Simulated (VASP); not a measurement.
# MnCl2 (R-3m) in VASP: a series of runs

Runs on MnCl2. Level: r2SCAN+U. Tasks: single point.

Everything below comes from runs of VASP 6.6.1. Logs are shortened: lines on timing, memory, paths and dates and some standing lists are left out, and cuts for length are marked.

## Step 1: The cell of the first run

It takes space group R-3m (No. 166, trigonal). Conventional cell: a = 3.686 Å, b = 3.686 Å, c = 17.470 Å, α = 90.00°, β = 90.00°, γ = 120.00°. Mn (site symmetry -3m) has 6 Cl at 2.58 Å within 3.4 Å. Cl (site symmetry 3m) has 3 Mn at 2.58 Å within 3.4 Å.

## Step 2: Single point, r2SCAN+U, collinear spin, ferromagnetic start

Input file POSCAR:

```
MnCl2
1.0
    1.8430003400      1.0640567400      5.8233308300
   -1.8430003400      1.0640567400      5.8233308300
    0.0000000000     -2.1281134900      5.8233308300
Mn Cl
1 2
Direct
    0.0000000000      0.0000000000      0.0000000000
    0.2500000000      0.2500000000      0.2500000000
    0.7500000000      0.7500000000      0.7500000000
```

Input file INCAR.step1:

```
PREC     = Accurate       # precision mode
ENCUT    = 550            # plane-wave cutoff, eV
ISMEAR   = 0              # smearing method
SIGMA    = 0.05           # smearing width, eV
LREAL    = F              # projectors in reciprocal space
LASPH    = T              # aspherical terms in the spheres
NELM     = 200            # most SCF steps
ISPIN    = 2              # spin polarisation
MAGMOM   = 2.5 0 0        # initial moments
NUPDOWN  = 2.5            # fixed moment
LMAXMIX  = 4              # l up to which the mixer works
LDAU     = T              # DFT+U
LDAUTYPE = 2            
LDAUL    = 2 -1           # shell
LDAUU    = 2.5 0          # U, eV
LDAUJ    = 0 0          
NBANDS   = 24             # bands
GGA      = PE             # functional
ALGO     = Normal         # electronic algorithm
EDIFF    = 1E-5           # SCF threshold, eV
LWAVE    = T              # write WAVECAR
LCHARG   = F              # write CHGCAR
GGA_COMPAT= F
```

Input file INCAR.step2:

```
PREC     = Accurate       # precision mode
ENCUT    = 550            # plane-wave cutoff, eV
EDIFF    = 1E-6           # SCF threshold, eV
ISMEAR   = 0              # smearing method
SIGMA    = 0.05           # smearing width, eV
LREAL    = F              # projectors in reciprocal space
LASPH    = T              # aspherical terms in the spheres
NELM     = 200            # most SCF steps
ALGO     = Normal         # electronic algorithm
ISIF     = 2              # what is computed and relaxed
LWAVE    = F              # write WAVECAR
LCHARG   = F              # write CHGCAR
ISPIN    = 2              # spin polarisation
MAGMOM   = 2.5 0 0        # initial moments
LORBIT   = 11             # projections on sites
NUPDOWN  = 2.5            # fixed moment
LMAXMIX  = 4              # l up to which the mixer works
LDAU     = T              # DFT+U
LDAUTYPE = 2            
LDAUL    = 2 -1           # shell
LDAUU    = 2.5 0          # U, eV
LDAUJ    = 0 0          
LDAUPRINT= 1            
METAGGA  = R2SCAN         # meta-GGA
LMIXTAU  = T            
NBANDS   = 24             # bands
ISTART   = 1            
GGA_COMPAT= F
```

Input file KPOINTS:

```
regular mesh
0
Gamma
  6 6 6
```

Potentials or basis: VASP PAW PBE potentials, release 64 (Mn_pv, Cl).

The run is started by

```sh
$ cat potpaw_PBE.64/Mn_pv/POTCAR potpaw_PBE.64/Cl/POTCAR > POTCAR
$ cp INCAR.step1 INCAR
$ mpirun -np 1 vasp_std > vasp.out
$ cp INCAR.step2 INCAR
$ mpirun -np 1 vasp_std > vasp.out
```

OUTCAR:

```text
PREC = Accurate
   ENCUT = 550
   EDIFF = 1E-6
   ISMEAR = 0
   LREAL = F
   LASPH = T
   NELM = 200
   ISIF = 2
   ISPIN = 2
   LORBIT = 11
   NUPDOWN = 2.5
   METAGGA = R2SCAN
   ISTART = 1

 ion  position               nearest neighbor table
   1  0.000  0.000  0.000-   3 2.58   3 2.58   2 2.58   2 2.58   3 2.58   2 2.58
   2  0.250  0.250  0.250-   1 2.58   1 2.58   1 2.58
   3  0.750  0.750  0.750-   1 2.58   1 2.58   1 2.58

  LATTYP: Found a trigonal (rhomboedric) cell.
 ALAT       =     6.2000039480
 COS(alpha) =     0.8232754459

  Lattice vectors:

 A1 = (   1.8430003400,   1.0640567400,   5.8233308300)
 A2 = (  -1.8430003400,   1.0640567400,   5.8233308300)
 A3 = (   0.0000000000,  -2.1281134900,   5.8233308300)

Analysis of symmetry for initial positions (statically):
=====================================================================
 Subroutine PRICEL returns:
 Original cell was already a primitive cell.

 Routine SETGRP: Setting up the symmetry group for a
 trigonal (rhombohedral) supercell.

 Subroutine GETGRP returns: Found 12 space group operations
 (whereof 12 operations were pure point group operations)
 out of a pool of 12 trial point group operations.

The static configuration has the point symmetry D_3d.

Analysis of symmetry for dynamics (positions and initial velocities):
=====================================================================
 Subroutine PRICEL returns:
 Original cell was already a primitive cell.

 Routine SETGRP: Setting up the symmetry group for a
 trigonal (rhombohedral) supercell.

 Subroutine GETGRP returns: Found 12 space group operations
 (whereof 12 operations were pure point group operations)
 out of a pool of 12 trial point group operations.

The dynamic configuration has the point symmetry D_3d.

Analysis of structural, dynamic, and magnetic symmetry:
=====================================================================
 Subroutine PRICEL returns:
 Original cell was already a primitive cell.

 Routine SETGRP: Setting up the symmetry group for a
 trigonal (rhombohedral) supercell.

 Subroutine GETGRP returns: Found 12 space group operations
 (whereof 12 operations were pure point group operations)
 out of a pool of 12 trial point group operations.

The overall configuration has the point symmetry D_3d.

 Subroutine INISYM returns: Found 12 space group operations
 (whereof 12 operations are pure point group operations),
 and found     1 'primitive' translations

----------------------------------------------------------------------------------------

                                     Primitive cell

  volume of cell :      68.5193

  direct lattice vectors                    reciprocal lattice vectors
     1.843000340  1.064056740  5.823330830     0.271296749  0.156633251  0.057241009
    -1.843000340  1.064056740  5.823330830    -0.271296749  0.156633251  0.057241009
     0.000000000 -2.128113490  5.823330830     0.000000000 -0.313266501  0.057241009

  length of vectors
     6.200003948  6.200003948  6.200003950     0.318453190  0.318453190  0.318453190

  position of ions in fractional coordinates (direct lattice)
     0.000000000  0.000000000  0.000000000
     0.250000000  0.250000000  0.250000000
     0.750000000  0.750000000  0.750000000

  ion indices of the primitive-cell ions
   primitive index   ion index
                 1           1
                 2           2
                 3           3

----------------------------------------------------------------------------------------

 KPOINTS: regular mesh

Automatic generation of k-mesh.
 Grid dimensions read from file:
 generate k-points for:    6    6    6

 Generating k-lattice:

[... 50 lines left out ...]
   NGXF,Y,Z  is equivalent  to a cutoff of  25.74, 25.74, 25.74 a.u.
 SYSTEM =  unknown system
   PREC   = accura    normal or accurate (medium, high low for compatibility)
   ISTART =      1    job   : 0-new  1-cont  2-samecut
   ICHARG =      0    charge: 1-file 2-atom 10-const
   ISPIN  =      2    spin polarized calculation?
   LNONCOLLINEAR =      F non collinear calculations
   LSORBIT =      F    spin-orbit coupling
   LASPH  =      T    aspherical Exc in radial PAW
   ENCUT  =  550.0 eV  40.42 Ry    6.36 a.u.  11.86 11.86 11.86*2*pi/ulx,y,z
   NELM   =    200;   NELMIN=  2; NELMDL=  0     # of ELM steps
   EDIFF  = 0.1E-05   stopping-criterion for ELM
   LREAL  =      F    real-space projection
   EDIFFG = 0.1E-04   stopping-criterion for IOM
   NSW    =      0    number of steps for IOM
   IBRION =     -1    ionic relax: 0-MD 1-quasi-New 2-CG
   NFREE  =      0    steps in history (QN), initial steepest desc. (CG)
   ISIF   =      2    stress and relaxation
   ISYM   =      2    0-nonsym 1-usesym 2-fastsym
   POTIM  = 0.5000    time-step for ionic-motion
   TEBEG  =    0.0;   TEEND  =   0.0 temperature during run
   PSTRESS=    0.0 pullay stress
   NELECT =      27.0000    total number of electrons
   NUPDOWN=       2.5000    fix difference up-down
   EMIN   =  10.00;   EMAX   =-10.00  energy-range for DOS
   EFERMI =   0.00;   METHOD = LEGACY
   ISMEAR =     0;   SIGMA  =   0.05  broadening in eV -4-tet -1-fermi 0-gaus
   EFERMI_NEDOS =   21; number of points for ismear=-14 and -15
   IALGO  =     38    algorithm
   IMIX   =      4    mixing-type and parameters
     AMIX     =   0.40;   BMIX     =  1.00
     AMIX_MAG =   1.60;   BMIX_MAG =  1.00
  volume/ion in A,a.u.               =      22.84       154.13
  Fermi-wavevector in a.u.,A,eV,Ry     =   1.200213  2.268074 19.599356  1.440512
  Thomas-Fermi vector in A             =   2.336055
   LORBIT       =     11    0 simple, 1 ext, 2 COOP (PROOUT), +10 PAW based schemes
 LDA+U is selected, type is set to LDAUTYPE =  2
   angular momentum for each species LDAUL =     2   -1
   U (eV)           for each species LDAUU =   2.5  0.0
   J (eV)           for each species LDAUJ =   0.0  0.0
   METAGGA = R2SCAN    functional components
   LHFCALC =     F    Hartree Fock is set to
   AEXX    =    0.0000 exact exchange contribution
   IVDW    =     0    specifies the selected vdW correction
   LEPSILON=     F    determine dielectric tensor
   LRPA    =     F    only Hartree local field effects (RPA)
 spin polarized calculation
 Gauss-broadening in eV      SIGMA  =   0.05
  energy-cutoff  :      550.00
  volume of cell :       68.52
 maximum number of plane-waves:      2019
   NGX = 23   NGY = 23   NGZ = 23

atom =   1  type =  1  l = 2

 onsite density matrix

spin component  1

  0.9052 -0.0000  0.0000 -0.1086 -0.0000
 -0.0000  0.4935 -0.0000 -0.0000 -0.1086
  0.0000 -0.0000  0.9341  0.0000  0.0000
 -0.1086 -0.0000  0.0000  0.4935 -0.0000
 -0.0000 -0.1086  0.0000 -0.0000  0.9052

spin component  2

  0.1020  0.0000  0.0000 -0.1588 -0.0000
  0.0000  0.5324  0.0000 -0.0000 -0.1588
  0.0000  0.0000  0.0144  0.0000  0.0000
 -0.1588 -0.0000  0.0000  0.5324  0.0000
 -0.0000 -0.1588  0.0000  0.0000  0.1020

 occupancies and eigenvectors

  o =  0.0144  v =  0.0000  0.0000  0.0000  0.0000  0.0000  0.0000  0.0000 -1.0000  0.0000  0.0000      0.0000  0.0000  0.0000  0.0000  0.0000  0.0000  0.0000  0.0000  0.0000  0.0000
  o =  0.0498  v =  0.0000  0.0000  0.0000  0.0000  0.0000 -0.9499  0.0000  0.0000 -0.3126 -0.0000      0.0000  0.0000  0.0000  0.0000  0.0000  0.0000  0.0000  0.0000  0.0000  0.0000
  o =  0.0498  v =  0.0000  0.0000  0.0000  0.0000  0.0000  0.0000  0.3126  0.0000  0.0000  0.9499      0.0000  0.0000  0.0000  0.0000  0.0000  0.0000  0.0000  0.0000  0.0000  0.0000
  o =  0.4666  v =  0.2403  0.0000 -0.0000  0.9707  0.0000  0.0000  0.0000  0.0000  0.0000  0.0000      0.0000  0.0000  0.0000  0.0000  0.0000  0.0000  0.0000  0.0000  0.0000  0.0000
  o =  0.4666  v =  0.0000  0.9707  0.0000  0.0000  0.2403  0.0000  0.0000  0.0000  0.0000  0.0000      0.0000  0.0000  0.0000  0.0000  0.0000  0.0000  0.0000  0.0000  0.0000  0.0000
  o =  0.5847  v =  0.0000  0.0000  0.0000  0.0000  0.0000 -0.3126  0.0000 -0.0000  0.9499  0.0000      0.0000  0.0000  0.0000  0.0000  0.0000  0.0000  0.0000  0.0000  0.0000  0.0000
  o =  0.5847  v =  0.0000  0.0000  0.0000  0.0000  0.0000  0.0000 -0.9499 -0.0000  0.0000  0.3126      0.0000  0.0000  0.0000  0.0000  0.0000  0.0000  0.0000  0.0000  0.0000  0.0000
  o =  0.9321  v =  0.0000  0.2403  0.0000  0.0000 -0.9707  0.0000  0.0000  0.0000  0.0000  0.0000      0.0000  0.0000  0.0000  0.0000  0.0000  0.0000  0.0000  0.0000  0.0000  0.0000
  o =  0.9321  v = -0.9707  0.0000 -0.0000  0.2403  0.0000  0.0000  0.0000  0.0000  0.0000  0.0000      0.0000  0.0000  0.0000  0.0000  0.0000  0.0000  0.0000  0.0000  0.0000  0.0000
  o =  0.9341  v =  0.0000  0.0000 -1.0000  0.0000 -0.0000  0.0000  0.0000  0.0000  0.0000  0.0000      0.0000  0.0000  0.0000  0.0000  0.0000  0.0000  0.0000  0.0000  0.0000  0.0000

 number of electron      26.9999994 magnetization       2.4999996

 Free energy of the ion-electron system (eV)
  ---------------------------------------------------
  ext. energy  EPLUGINS =         0.00000000
  ---------------------------------------------------
  free energy    TOTEN  =       -27.18114482 eV

  energy without entropy =      -27.17096181  energy(sigma->0) =      -27.17605332

 E-fermi :   3.4318     XC(G=0):  -9.5328

 val. band max:        3.4288878969   @ k =  -0.3333   0.5000   0.3333
 cond. band min:       2.9799462591   @ k =  -0.1667   0.3333   0.1667
 fundamental gap:     -0.4489416379
 Fermi energy:         2.9710263142

 spin component 1

 k-point     1 :       0.0000    0.0000    0.0000
  band No.  band energies     occupation
      1     -48.3567      1.00000
      2     -48.3567      1.00000
      3     -47.9105      1.00000
      4     -13.9963      1.00000
      5     -13.2507      1.00000
      6      -3.2638      1.00000
[... 1289 lines left out ...]
     23      14.3181      0.00000
     24      16.0828      0.00000

 [... further k-points ...]
[... 5 lines left out ...]
  --------------------------------------------------------------------------------------
  -------------------------------------------------------------------------------------
  Total       -3.0395170     -3.0395170     -2.8663206      0.0000000      0.0000000      0.0000000
  in kB      -71.0726069    -71.0726070    -67.0227791      0.0000000      0.0000000      0.0000000
  external PRESSURE =     -69.7226643 kB  Pullay stress =       0.0000000 kB

 VOLUME and BASIS-vectors are now :
 -----------------------------------------------------------------------------
  energy-cutoff  :      550.00
  volume of cell :       68.52
      direct lattice vectors                 reciprocal lattice vectors
     1.843000340  1.064056740  5.823330830     0.271296749  0.156633251  0.057241009
    -1.843000340  1.064056740  5.823330830    -0.271296749  0.156633251  0.057241009
     0.000000000 -2.128113490  5.823330830     0.000000000 -0.313266501  0.057241009

 POSITION                                       TOTAL-FORCE (eV/Angst)
 -----------------------------------------------------------------------------------
      0.00000      0.00000      0.00000         0.000000      0.000000     -0.000000
      0.00000     -0.00000      4.36750         0.000000     -0.000000      1.168033
      0.00000     -0.00000     13.10249         0.000000      0.000000     -1.168033
 -----------------------------------------------------------------------------------
    total drift:                               -0.000000      0.000000      0.000000

  FREE ENERGIE OF THE ION-ELECTRON SYSTEM (eV)
  ---------------------------------------------------
  free  energy   TOTEN  =       -27.1811448190 eV

  energy  without entropy=      -27.1709618125  energy(sigma->0) =      -27.17605332

 total charge

# of ion       s       p       d       tot
------------------------------------------
    1        0.176   6.123   4.995  11.294
    2        1.609   3.517   0.000   5.126
    3        1.609   3.517   0.000   5.126
--------------------------------------------------
tot          3.395  13.156   4.995  21.546

 magnetization (x)

# of ion       s       p       d       tot
------------------------------------------
    1        0.016   0.012   2.443   2.472
    2        0.001  -0.035   0.000  -0.034
    3        0.001  -0.035   0.000  -0.034
--------------------------------------------------
tot          0.018  -0.058   2.443   2.404
```

Wall time 25 min (1 thread of Intel Xeon 8259CL, shared host); peak memory 0.49 GiB.

What came out:

* Free energy: -27.1811 eV
* Pressure: -7.0 GPa
* Largest force: 1.168 eV/Å
* Net moment: 2.50 μB per cell
* Site moments: Mn +2.47; Cl -0.03 μB
* Valence electrons inside the program's atomic spheres: Mn 11.29; Cl 5.13

Forces on the atoms (eV/Å):
```
Mn   0.000  0.000  0.000
Cl   0.000  0.000  1.168
Cl   0.000  0.000 -1.168
```

Eigenvalues of the final occupation matrices:
```
    site  spin  trace               eigenvalues
site 1 d     1   3.73  0.47 0.47 0.93 0.93 0.93
site 1 d     2   1.28  0.01 0.05 0.05 0.58 0.58
```

Caveat: the cell stands under tension; the PAW data sets were made with another functional, which shifts forces and pressure a little; the total moment is fixed, so each spin has its own Fermi level; a cell with one magnetic atom can't hold antiferromagnetic order, which such compounds often take. The state reached can hang on the start; a lower one may exist.

## Step 3: Single point, r2SCAN+U, collinear spin, ferromagnetic start

POSCAR is that of step 2.

Input file INCAR.step1:

```
SYSTEM = MnCl2
PREC = Accurate
ENCUT = 550
ISMEAR = 0
SIGMA = 0.05
LREAL = .False.
LASPH = .True.
NELM = 200
ISPIN = 2
MAGMOM = 4.55 0.07 0.07
LMAXMIX = 4
LDAU = .True.
LDAUTYPE = 2
LDAUL = 2 -1
LDAUU = 2.5 0
LDAUJ = 0 0
NBANDS = 24
GGA = PE
ALGO = Normal
EDIFF = 1E-5
LWAVE = .True.
LCHARG = .False.
GGA_COMPAT = .False.
```

Input file INCAR.step2:

```
SYSTEM = MnCl2
PREC = Accurate
ENCUT = 550
EDIFF = 1E-6
ISMEAR = 0
SIGMA = 0.05
LREAL = .False.
LASPH = .True.
NELM = 200
ALGO = Normal
ISIF = 2
LWAVE = .False.
LCHARG = .False.
ISPIN = 2
MAGMOM = 4.55 0.07 0.07
LORBIT = 11
LMAXMIX = 4
LDAU = .True.
LDAUTYPE = 2
LDAUL = 2 -1
LDAUU = 2.5 0
LDAUJ = 0 0
LDAUPRINT = 1
METAGGA = R2SCAN
LMIXTAU = .True.
NBANDS = 24
ISTART = 1
GGA_COMPAT = .False.
```

Input file KPOINTS:

```
Automatic mesh
0
Gamma
  6 6 6
  0 0 0
```

Potentials or basis: VASP PAW PBE potentials, release 64 (Mn_pv, Cl).

The run is started by

```sh
$ cat potpaw_PBE.64/Mn_pv/POTCAR potpaw_PBE.64/Cl/POTCAR > POTCAR
$ cp INCAR.step1 INCAR
$ mpirun -np 1 vasp_std > vasp.out
$ cp INCAR.step2 INCAR
$ mpirun -np 1 vasp_std > vasp.out
```

Wall time 18 min (1 thread of Intel Xeon 8259CL, shared host); peak memory 0.49 GiB.

Results (log left out):

| Quantity | Value |
| --- | --- |
| Free energy | -31.1517 eV |
| Pressure | -0.7 GPa |
| Largest force | 0.451 eV/Å |
| Band gap on the k mesh | 4.13 eV (least direct gap 4.17 eV) |
| Net moment | 5.00 μB per cell |
| Site moments | Mn +4.63; Cl +0.06 μB |
| Valence electrons inside the program's atomic spheres | Mn 11.21; Cl 5.18 |

Forces on the atoms (eV/Å):
```
Mn   0.000  0.000  0.000
Cl   0.000  0.000  0.451
Cl   0.000  0.000 -0.451
```

Stress tensor (GPa, compression positive):
```
-0.31  0.00  0.00
 0.00 -0.31  0.00
 0.00  0.00 -1.46
```

Levels at points of the mesh, in eV from the valence-band top:
Spin up:
| k point | band 12 | band 13 | band 14 | band 15 | band 16 | band 17 | band 18 | band 19 | band 20 | band 21 |
| --- | --- | --- | --- | --- | --- | --- | --- | --- | --- | --- |
| (0.00, 0.00, 0.00) | -1.19 | -1.19 | -0.94 | -0.11 | -0.11 | 4.54 | 6.56 | 9.85 | 9.85 | 12.06 |
| (0.50, 0.00, 0.00) | -2.37 | -2.23 | -2.04 | -0.57 | -0.29 | 6.32 | 7.67 | 9.36 | 9.78 | 10.86 |
| (0.50, 0.50, 0.00) | -2.33 | -2.26 | -2.00 | -0.06 | -0.04 | 5.51 | 6.81 | 8.77 | 10.04 | 10.37 |
| (0.50, 0.50, 0.50) | -2.02 | -1.32 | -1.32 | 0.00 | 0.00 | 5.77 | 6.71 | 10.22 | 10.22 | 11.14 |
Spin down:
```csv
k point,band 7,band 8,band 9,band 10,band 11,band 12,band 13,band 14,band 15,band 16
"(0.00, 0.00, 0.00)",-1.87,-1.87,-1.07,-1.07,-0.82,4.88,4.88,5.07,5.65,5.66
"(0.50, 0.00, 0.00)",-3.34,-2.26,-2.21,-1.96,-1.89,4.37,5.55,5.61,5.88,6.09
"(0.50, 0.50, 0.00)",-3.66,-2.11,-1.85,-1.73,-1.52,4.13,5.58,5.61,5.97,6.20
"(0.50, 0.50, 0.50)",-2.16,-1.76,-1.76,-1.21,-1.21,4.89,4.89,4.89,5.69,5.69
```

Eigenvalues of the final occupation matrices:
| site | spin | trace | eigenvalues |
| --- | --- | --- | --- |
| site 1 d | 1 | 4.75 | 0.94 0.94 0.94 0.96 0.96 |
| site 1 d | 2 | 0.16 | 0.01 0.01 0.01 0.06 0.06 |

Caveat: the PAW data sets were made with another functional, which shifts forces and pressure a little; a cell with one magnetic atom can't hold antiferromagnetic order, which such compounds often take.

(Continued in part 2 of 2.)
